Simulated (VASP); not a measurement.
Here is a VASP 6.6.1 calculation.

POSCAR

```
TiAg
1.0
    2.8616627934      0.0000000000      0.0000000000
    0.0000000000      2.8616627934      0.0000000000
    0.0000000000      0.0000000000      8.0983367482
Ti Ag
2 2
Direct
    0.0000000000      0.5000000000      0.8841133536
    0.5000000000      0.0000000000      0.1158866464
    0.0000000000      0.5000000000      0.3731535143
    0.5000000000      0.0000000000      0.6268464857
```

File INCAR.step1:

```
SYSTEM = TiAg
PREC     = Accurate       ! precision mode
ENCUT    = 520            ! plane-wave cutoff, eV
ISMEAR   = 0              ! smearing method
SIGMA    = 0.05           ! smearing width, eV
LREAL    = .FALSE.        ! projectors in reciprocal space
LASPH    = .TRUE.         ! aspherical terms in the spheres
NELM     = 80             ! most SCF steps
NBANDS   = 31             ! bands
GGA      = PE             ! functional
ALGO     = Normal         ! electronic algorithm
EDIFF    = 1E-4           ! SCF threshold, eV
LWAVE    = .TRUE.         ! write WAVECAR
LCHARG   = .FALSE.        ! write CHGCAR
```

INCAR.step2

```
SYSTEM = TiAg
PREC     = Accurate       ! precision mode
ENCUT    = 520            ! plane-wave cutoff, eV
EDIFF    = 1E-7           ! SCF threshold, eV
ISMEAR   = 0              ! smearing method
SIGMA    = 0.05           ! smearing width, eV
LREAL    = .FALSE.        ! projectors in reciprocal space
LASPH    = .TRUE.         ! aspherical terms in the spheres
NELM     = 80             ! most SCF steps
ALGO     = Normal         ! electronic algorithm
ISIF     = 2              ! what is computed and relaxed
LWAVE    = .FALSE.        ! write WAVECAR
LCHARG   = .FALSE.        ! write CHGCAR
METAGGA  = R2SCAN         ! meta-GGA
LMIXTAU  = .TRUE.       
NBANDS   = 31             ! bands
ISTART   = 1
```

KPOINTS

```
regular mesh
0
G
  7 7 3
  0 0 0
```

Potentials or basis: VASP PAW PBE potentials, release 64 (Ti_sv, Ag).

Run with:

```console
$ cat potpaw_PBE.64/Ti_sv/POTCAR potpaw_PBE.64/Ag/POTCAR > POTCAR
$ cp INCAR.step1 INCAR
$ mpirun -np 1 vasp_std > vasp.out
$ cp INCAR.step2 INCAR
$ mpirun -np 1 vasp_std > vasp.out
```

Problem. Estimate the largest force.

Solution. 0.025 eV/Å.

Problem. Estimate the pressure.

Solution. 4.3 GPa.

Problem. Predict the band gap on the k mesh.

Solution. Zero (bands 23 and 24 overlap by 1.17 eV).

Forces in eV/Å, atoms in the order of the input:
```
Ti   0.000  0.000 -0.025
Ti   0.000  0.000  0.025
Ag   0.000  0.000 -0.007
Ag   0.000  0.000  0.007
```

Caveat: the cell stands under pressure; the PAW data sets were made with another functional, which shifts forces and pressure a little.

Timing: the r2SCAN single point behind this (4 atoms in its input) took 4.1 min of wall time on one MPI rank of Intel Xeon 8259CL. The host was shared, so the time is rough.
